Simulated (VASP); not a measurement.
# A single sheet of HgBr2 in VASP

How does a single sheet of HgBr2 behave as a surface?

Main program and level: VASP 6.6.1; r2SCAN; plane waves and PAW (Br, Hg).

### Step 1. The starting structure

The cell holds 9 atoms: 6 Br and 3 Hg. Cell: a = 7.184 Å, b = 7.184 Å, c = 18.169 Å, α = 90.0°, β = 90.0°, γ = 120.0°. It derives from HgBr2. 1 sheet cut from a layered arrangement of the crystal. Vacuum lies along c.

### Step 2. Relaxing the slab

All atoms relax at the fixed cell.

INCAR reads:

```
SYSTEM = HgBr2
PREC = Normal
ENCUT = 300
EDIFF = 1E-05
NELM = 120
ISMEAR = 0
SIGMA = 0.05
LREAL = .FALSE.
ALGO = Normal
METAGGA = R2SCAN
LASPH = .TRUE.
NBANDS = 48
LORBIT = 11
LWAVE = .FALSE.
LCHARG = .FALSE.
KPAR = 4
IBRION = 2
NSW = 40
ISIF = 2
EDIFFG = -0.03
POTIM = 0.4
MAXMIX = 40
IDIPOL = 3
LDIPOL = .TRUE.
DIPOL = 0.5 0.5 0.5
```

POSCAR reads:

```
HgBr2
1.0
    7.1838422870      0.0000000000      0.0000000000
   -3.5919211430      6.2213899170      0.0000000000
    0.0000000000      0.0000000000     18.1686489108
Br Hg
6 3
Direct
    0.0052436670      0.6771743330      0.5872010060
    0.6719306670      0.9947563330      0.5872010060
    0.3228256670      0.3280693330      0.5872010060
    0.9922516670      0.3370843330      0.4127989940
    0.6629156670      0.6551673330      0.4127989940
    0.3448326670      0.0077483330      0.4127989940
    0.6666666670      0.3333333330      0.5118511390
    0.3333333330      0.6666666670      0.4979327810
    0.0000000000      0.0000000000      0.4901121830
```

KPOINTS reads:

```
Automatic mesh
0
Gamma
6 6 1
0 0 0
```

The projector-augmented-wave data sets are Br and Hg (PBE family, release 64).

Launch:

```console
> mpirun -np 4 vasp_std
```

The log of the run:

```text
[banner, memory and clock lines left out]
running    4 mpi-ranks, on    1 nodes
 distrk:  each k-point on    1 cores,    4 groups
 distr:  one band on    1 cores,    1 groups

 POSCAR found type information on POSCAR BrHg
 POSCAR found :  2 types and       9 ions
|                                                                             |
|               ----> ADVICE to this user running VASP <----                  |
|                                                                             |
|     You enforced a specific xc type in the INCAR file but a different       |
|     [... a line on the potential file left out ...]
|     I HOPE YOU KNOW WHAT YOU ARE DOING!                                     |
|                                                                             |

 LDA part: xc-table for (None), standard interpolation
 POSCAR, INCAR and KPOINTS ok, starting setup
 FFT: planning ... GRIDC
 FFT: planning ... GRID_SOFT
 FFT: planning ... GRID
 WAVECAR not read
 entering main loop
       N       E                     dE             d eps       ncg     rms          rms(c)
DAV:   1     0.343814699882E+03    0.34381E+03   -0.21484E+04   800   0.800E+02
DAV:   2    -0.181410675249E+03   -0.52523E+03   -0.51129E+03  1088   0.226E+02
DAV:   3    -0.252485450452E+03   -0.71075E+02   -0.70381E+02   824   0.888E+01
DAV:   4    -0.254214879244E+03   -0.17294E+01   -0.17248E+01   912   0.151E+01
DAV:   5    -0.254248875035E+03   -0.33996E-01   -0.33992E-01   904   0.191E+00    0.113E+01
DAV:   6    -0.232069016780E+03    0.22180E+02   -0.12331E+01   840   0.310E+01    0.164E+01
DAV:   7    -0.232141108026E+03   -0.72091E-01   -0.10617E+00   896   0.497E+00    0.164E+01
DAV:   8    -0.232312443431E+03   -0.17134E+00   -0.16303E-01   888   0.246E+00    0.179E+01
DAV:   9    -0.232992913651E+03   -0.68047E+00   -0.79055E+00   808   0.154E+01    0.157E+01
DAV:  10    -0.232331047671E+03    0.66187E+00   -0.13208E+00   800   0.798E+00    0.126E+01
DAV:  11    -0.232262733922E+03    0.68314E-01   -0.83757E-02   880   0.128E+00    0.106E+01
DAV:  12    -0.232258942498E+03    0.37914E-02   -0.35303E-03   872   0.233E-01    0.103E+01
DAV:  13    -0.232216044027E+03    0.42898E-01   -0.16823E-02   928   0.816E-01    0.919E+00
DAV:  14    -0.232103560333E+03    0.11248E+00   -0.26192E-01   912   0.316E+00    0.505E+00
DAV:  15    -0.232092799658E+03    0.10761E-01   -0.71220E-02   904   0.119E+00    0.316E+00
DAV:  16    -0.232097747276E+03   -0.49476E-02   -0.56585E-03   872   0.463E-01    0.354E+00
DAV:  17    -0.232097513790E+03    0.23349E-03   -0.41089E-04   864   0.103E-01    0.384E+00
DAV:  18    -0.232093163972E+03    0.43498E-02   -0.22908E-02   832   0.589E-01    0.115E+00
DAV:  19    -0.232089907791E+03    0.32562E-02   -0.22658E-02   888   0.908E-01    0.320E-01
DAV:  20    -0.232090493051E+03   -0.58526E-03   -0.33751E-03   864   0.263E-01    0.405E-01
DAV:  21    -0.232090853296E+03   -0.36025E-03   -0.97275E-04   848   0.198E-01    0.193E-01
DAV:  22    -0.232091348464E+03   -0.49517E-03   -0.85342E-04   928   0.157E-01    0.106E-01
DAV:  23    -0.232091484384E+03   -0.13592E-03   -0.15787E-04   856   0.604E-02    0.975E-02
DAV:  24    -0.232091512446E+03   -0.28062E-04   -0.17885E-05   608   0.267E-02    0.125E-01
DAV:  25    -0.232091509548E+03    0.28981E-05   -0.12967E-05   608   0.249E-02
   1 F= -.23209151E+03 E0= -.23209151E+03  d E =-.232092E+03
 curvature:   0.00 expect dE= 0.000E+00 dE for cont linesearch  0.000E+00
 trial: gam= 0.00000 g(F)=  0.767E-02 g(S)=  0.000E+00 ort = 0.000E+00 (trialstep = 0.100E+01)
 search vector abs. value=  0.767E-02
 bond charge predicted
       N       E                     dE             d eps       ncg     rms          rms(c)
DAV:   1    -0.232094520464E+03   -0.30080E-02   -0.51123E-01   816   0.264E+00    0.396E-01
DAV:   2    -0.232098129673E+03   -0.36092E-02   -0.21778E-02   816   0.505E-01    0.675E-01
DAV:   3    -0.232098260799E+03   -0.13113E-03   -0.19843E-03   816   0.246E-01    0.815E-02
DAV:   4    -0.232098333684E+03   -0.72886E-04   -0.61852E-04   856   0.134E-01    0.211E-01
DAV:   5    -0.232098218658E+03    0.11503E-03   -0.27861E-04   824   0.111E-01    0.115E-01
DAV:   6    -0.232098217410E+03    0.12474E-05   -0.14967E-04   824   0.677E-02    0.862E-02
DAV:   7    -0.232098244906E+03   -0.27496E-04   -0.20703E-05   576   0.258E-02    0.601E-02
DAV:   8    -0.232098244290E+03    0.61668E-06   -0.10039E-05   512   0.193E-02
   2 F= -.23209824E+03 E0= -.23209824E+03  d E =-.673474E-02
[... from here on, the cycles between the ionic steps are left out ...]
   3 F= -.23211022E+03 E0= -.23211022E+03  d E =-.187154E-01
   4 F= -.23211164E+03 E0= -.23211164E+03  d E =-.201329E-01
   5 F= -.23211249E+03 E0= -.23211249E+03  d E =-.850619E-03
   6 F= -.23211480E+03 E0= -.23211480E+03  d E =-.315567E-02
   7 F= -.23211859E+03 E0= -.23211859E+03  d E =-.694276E-02
   8 F= -.23212315E+03 E0= -.23212315E+03  d E =-.115085E-01
   9 F= -.23211901E+03 E0= -.23211901E+03  d E =-.737228E-02
  10 F= -.23212374E+03 E0= -.23212374E+03  d E =-.120946E-01
  11 F= -.23212524E+03 E0= -.23212524E+03  d E =-.150369E-02
 ZBRENT: can't locate minimum, use default step
 trial-energy change:   -0.001504  1 .order   -0.001390   -0.001553   -0.001227
 step:   7.8416(harm=  9.3342)  dis= 0.04330  next Energy=  -232.127435 (dE=-0.370E-02)
 bond charge predicted
       N       E                     dE             d eps       ncg     rms          rms(c)
DAV:   1    -0.232065425217E+03    0.59807E-01   -0.23172E+01   768   0.182E+01    0.676E-01
DAV:   2    -0.232126658088E+03   -0.61233E-01   -0.19279E-01   800   0.198E+00    0.126E-01
DAV:   3    -0.232127056378E+03   -0.39829E-03   -0.28461E-03   840   0.239E-01    0.317E-02
DAV:   4    -0.232127120284E+03   -0.63905E-04   -0.74806E-05   760   0.512E-02    0.298E-02
DAV:   5    -0.232127105674E+03    0.14610E-04   -0.69020E-06   600   0.160E-02    0.320E-02
DAV:   6    -0.232127099326E+03    0.63472E-05   -0.49248E-06   536   0.140E-02
  12 F= -.23212710E+03 E0= -.23212710E+03  d E =-.336230E-02
 curvature: -17.30 expect dE=-0.640E-03 dE for cont linesearch -0.501E-05
 trial: gam=-0.00741 g(F)=  0.370E-04 g(S)=  0.000E+00 ort = 0.298E-04 (trialstep = 0.314E+01)
 search vector abs. value=  0.367E-04
 reached required accuracy - stopping structural energy minimisation
```

Wall time 12 min (4 MPI ranks of Intel Xeon Platinum 8259CL at 2.50GHz (Skylake/Cascade Lake), shared host); peak memory 1.5 GiB.

Lines that name or quote the potential files are left out of all logs, and their timing lines are given in words.

Parts of OUTCAR (step 2):

```text
ion  position               nearest neighbor table
   1  0.005  0.677  0.587-   7 2.81   8 2.89   9 2.93
   2  0.672  0.995  0.587-   7 2.81   8 2.89   9 2.93
   3  0.323  0.328  0.587-   7 2.81   8 2.89   9 2.93
   4  0.992  0.337  0.413-   9 2.82   8 2.86   7 2.94
   5  0.663  0.655  0.413-   9 2.82   8 2.86   7 2.94
   6  0.345  0.008  0.413-   9 2.82   8 2.86   7 2.94
   7  0.667  0.333  0.512-   2 2.81   1 2.81   3 2.81   5 2.94   6 2.94   4 2.94
   8  0.333  0.667  0.498-   6 2.86   4 2.86   5 2.86   1 2.89   2 2.89   3 2.89
   9  0.000  0.000  0.490-   4 2.82   5 2.82   6 2.82   2 2.93   3 2.93   1 2.93

  LATTYP: Found a hexagonal cell.
 ALAT       =     7.1838422870
 C/A-ratio  =     2.5290990789

 Subroutine GETGRP returns: Found  3 space group operations
 (whereof  3 operations were pure point group operations)

The static configuration has the point symmetry C_3 .

 Found      8 irreducible k-points:

   k-points           NKPTS =      8   k-points in BZ     NKDIM =      8   number of bands    NBANDS=     48

   dimension x,y,z NGX =    30 NGY =   30 NGZ =   80
   dimension x,y,z NGXF=    60 NGYF=   60 NGZF=  160

   ENCUT  =  300.0 eV  22.05 Ry    4.70 a.u.  10.15 10.15 25.66*2*pi/ulx,y,z

   NELECT =      78.0000    total number of electrons

 k-points in reciprocal lattice and weights: Automatic mesh
   0.00000000  0.00000000  0.00000000       0.028
   0.16666667 -0.00000000  0.00000000       0.167
   0.33333333 -0.00000000  0.00000000       0.167
   0.50000000  0.00000000  0.00000000       0.083
   0.16666667  0.16666667  0.00000000       0.167
   0.33333333  0.16666667  0.00000000       0.167
  -0.33333333  0.50000000  0.00000000       0.167
   0.33333333  0.33333333  0.00000000       0.056

 dipolmoment           0.000000      0.000000      0.001360 electrons x Angstroem

 average (electrostatic) potential at core
       1 -73.9082       2 -73.9082       3 -73.9082       4 -73.9141       5 -73.9141
       6 -73.9141       7 -51.9523       8 -51.9544       9 -51.9528

 E-fermi :  -4.8503

 k-point     1 :       0.0000    0.0000    0.0000
  band No.  band energies     occupation
    ...
     35      -5.4395      2.00000
     36      -5.4369      2.00000
     37      -5.4368      2.00000
     38      -5.0970      2.00000
     39      -5.0970      2.00000
     40      -2.6557      0.00000
     41      -1.8671      0.00000
     42      -1.8625      0.00000
     43       0.5823      0.00000
     44       2.2486      0.00000
    ...

 k-point     2 :       0.1667   -0.0000    0.0000
  band No.  band energies     occupation
    ...
     35      -5.4741      2.00000
     36      -5.3516      2.00000
     37      -5.3361      2.00000
     38      -5.2908      2.00000
     39      -5.1302      2.00000
     40      -2.4555      0.00000
     41      -1.9495      0.00000
     42      -1.9013      0.00000
     43       0.9041      0.00000
     44       2.2394      0.00000
    ...

 k-point     3 :       0.3333   -0.0000    0.0000
  band No.  band energies     occupation
    ...
     35      -5.4915      2.00000
     36      -5.3173      2.00000
     37      -5.3147      2.00000
     38      -5.3102      2.00000
     39      -5.2574      2.00000
     40      -2.1877      0.00000
     41      -2.1191      0.00000
     42      -1.9347      0.00000
     43       1.6182      0.00000
     44       1.7746      0.00000
    ...

  Total       -2.0245260     -2.0245260     -0.4836919      0.0000003      0.0000000     -0.0000000
  in kB       -3.9945429     -3.9945429     -0.9543607      0.0000007      0.0000000     -0.0000000
  external PRESSURE =      -2.9811488 kB  Pullay stress =       0.0000000 kB

  energy-cutoff  :      300.00
  volume of cell :      812.02
      direct lattice vectors                 reciprocal lattice vectors
     7.183842287  0.000000000  0.000000000     0.139201274  0.080367893  0.000000000
    -3.591921143  6.221389917  0.000000000     0.000000000  0.160735786  0.000000000
     0.000000000  0.000000000 18.168648911     0.000000000  0.000000000  0.055039866

 POSITION                                       TOTAL-FORCE (eV/Angst)
 -----------------------------------------------------------------------------------
     -2.39253      4.14637     10.63930        -0.004795     -0.003029     -0.007064
      1.19520      6.22020     10.63930        -0.000226      0.005667     -0.007064
      1.19733      2.07621     10.63930         0.005020     -0.002638     -0.007064
      5.98537      2.06996      7.52964         0.009653      0.008186      0.000506
      2.39852      4.14851      7.52964        -0.011915      0.004267      0.000506
      2.39187      0.00292      7.52964         0.002262     -0.012453      0.000506
      3.59192      2.07380      9.07689        -0.000000     -0.000000      0.013203
     -0.00000      4.14759      9.08344        -0.000000     -0.000000     -0.000996
      7.18384      0.00000      9.08988        -0.000000     -0.000000      0.007466
 -----------------------------------------------------------------------------------
    total drift:                               -0.000009      0.000013      0.000234

  FREE ENERGIE OF THE ION-ELECTRON SYSTEM (eV)
  ---------------------------------------------------
  free  energy   TOTEN  =      -232.1270993263 eV

  energy  without entropy=     -232.1270993263  energy(sigma->0) =     -232.12709933

 reached required accuracy - stopping structural energy minimisation

 vacuum level on the upper side and lower side of the slab         2.284         2.280

 total charge
# of ion       s       p       d       tot
------------------------------------------
    1        1.615   3.216   0.014   4.845
    2        1.615   3.216   0.014   4.845
    3        1.615   3.216   0.014   4.845
    4        1.615   3.216   0.014   4.845
    5        1.615   3.216   0.014   4.845
    6        1.615   3.216   0.014   4.845
    7        0.547   0.256   9.460  10.263
    8        0.547   0.255   9.460  10.262
    9        0.547   0.256   9.460  10.263
--------------------------------------------------
tot         11.331  20.064  28.464  59.859

[... 3 further parts left out ...]
```

CONTCAR:

```
HgBr2
   1.00000000000000
     7.1838422870000000    0.0000000000000000    0.0000000000000000
    -3.5919211430000000    6.2213899169999998    0.0000000000000000
     0.0000000000000000    0.0000000000000000   18.1686489108000018
  Br              Hg
     6     3
Direct
     0.0001914513238606    0.6664697492193457    0.5855856276638257
     0.6662782988954885    0.9998085486761393    0.5855856276638257
     0.3335302507806474    0.3337217011045115    0.5855856276638257
     0.9995301937527640    0.3327169289274542    0.4144303031082228
     0.6672830710725457    0.6668132638253134    0.4144303031082228
     0.3331867361746867    0.0004698062472360    0.4144303031082228
     0.6666666670000012    0.3333333329999988    0.4995910440184896
     0.3333333329999988    0.6666666670000012    0.4999512481197431
     1.0000000000000000    0.0000000000000000    0.5003060185456271
```

The gap is read on the k-mesh alone, so it is an upper bound where the band edges lie off the mesh. The PAW data sets were made with PBE, which is usual practice but a small mismatch for other functionals. The run keeps the 3 symmetry operations of its start, so it cannot find a distortion of lower symmetry.

Relaxation path:

| step | energy less that of the first step (eV) | largest force (eV/Å) |
| --- | --- | --- |
| 1 | 0.0000 | 0.1818 |
| 2 | -0.0067 | 0.1425 |
| 3 | -0.0187 | 0.0705 |
| 4 | -0.0201 | 0.0732 |
| 5 | -0.0210 | 0.0700 |
| 6 | -0.0233 | 0.0597 |
| 7 | -0.0271 | 0.0425 |
| 8 | -0.0316 | 0.0628 |
| 9 | -0.0275 | 0.1307 |
| 10 | -0.0322 | 0.0831 |
| 11 | -0.0337 | 0.0633 |
| 12 | -0.0356 | 0.0132 |

The atoms that moved most (Å):

| atom | dx | dy | dz | length |
| --- | --- | --- | --- | --- |
| Hg7 | 0.000 | 0.000 | -0.223 | 0.223 |
| Hg9 | 0.000 | 0.000 | 0.185 | 0.185 |
| Br5 | -0.010 | 0.072 | 0.030 | 0.079 |
| Br6 | -0.058 | -0.045 | 0.030 | 0.079 |
| Br4 | 0.068 | -0.027 | 0.030 | 0.079 |
| Br2 | -0.059 | 0.031 | -0.029 | 0.073 |
| Br3 | 0.057 | 0.035 | -0.029 | 0.073 |
| Br1 | 0.002 | -0.067 | -0.029 | 0.073 |

Final coordinates:

```cif
data_structure
_symmetry_space_group_name_H-M 'P 1'
_symmetry_Int_Tables_number 1
_cell_length_a 7.1838
_cell_length_b 7.1838
_cell_length_c 18.1686
_cell_angle_alpha 90.000
_cell_angle_beta 90.000
_cell_angle_gamma 120.000
_cell_volume 812.02
loop_
_atom_site_label
_atom_site_type_symbol
_atom_site_fract_x
_atom_site_fract_y
_atom_site_fract_z
_atom_site_occupancy
Br1 Br 0.00019 0.66647 0.58559 1
Br2 Br 0.66628 0.99981 0.58559 1
Br3 Br 0.33353 0.33372 0.58559 1
Br4 Br 0.99953 0.33272 0.41443 1
Br5 Br 0.66728 0.66681 0.41443 1
Br6 Br 0.33319 0.00047 0.41443 1
Hg7 Hg 0.66667 0.33333 0.49959 1
Hg8 Hg 0.33333 0.66667 0.49995 1
Hg9 Hg 0.00000 0.00000 0.50031 1
```

This step gave:

| Property | Result |
| --- | --- |
| electronic cycles | 106 |
| electrons | 78 |
| free energy (TOTEN) | -232.1271 eV |
| Fermi energy | -4.850 eV |
| metallic | no |
| dipole moment | 0, 0, 0.00136 e·Å |
| gap on the k-mesh | 2.441 eV |
| least direct gap on the k-mesh | 2.441 eV |

The run ended after 12 ionic steps, 0.036 eV below its first step, once the forces on the free atoms met EDIFFG = -0.03.

[end of part 1 of 2]

[Lines on the potential files, build, host, timing and source positions are cut from VASP's logs without a mark.]

[Logs are printed without paths, hosts, clocks, repeated set-up lines and the standing remarks that a program may print on its own settings, such as how far it seeks lower states.]

[Hosts, paths, dates, database ids (printed as entryN), source tags and the programs' standing remarks are cut or masked in the printed files.]

[Runs that stopped without an error message from VASP are left out.]

[In band tables of VASP the shares of atoms and orbitals are scaled to a sum of 1 inside the atoms' spheres.]
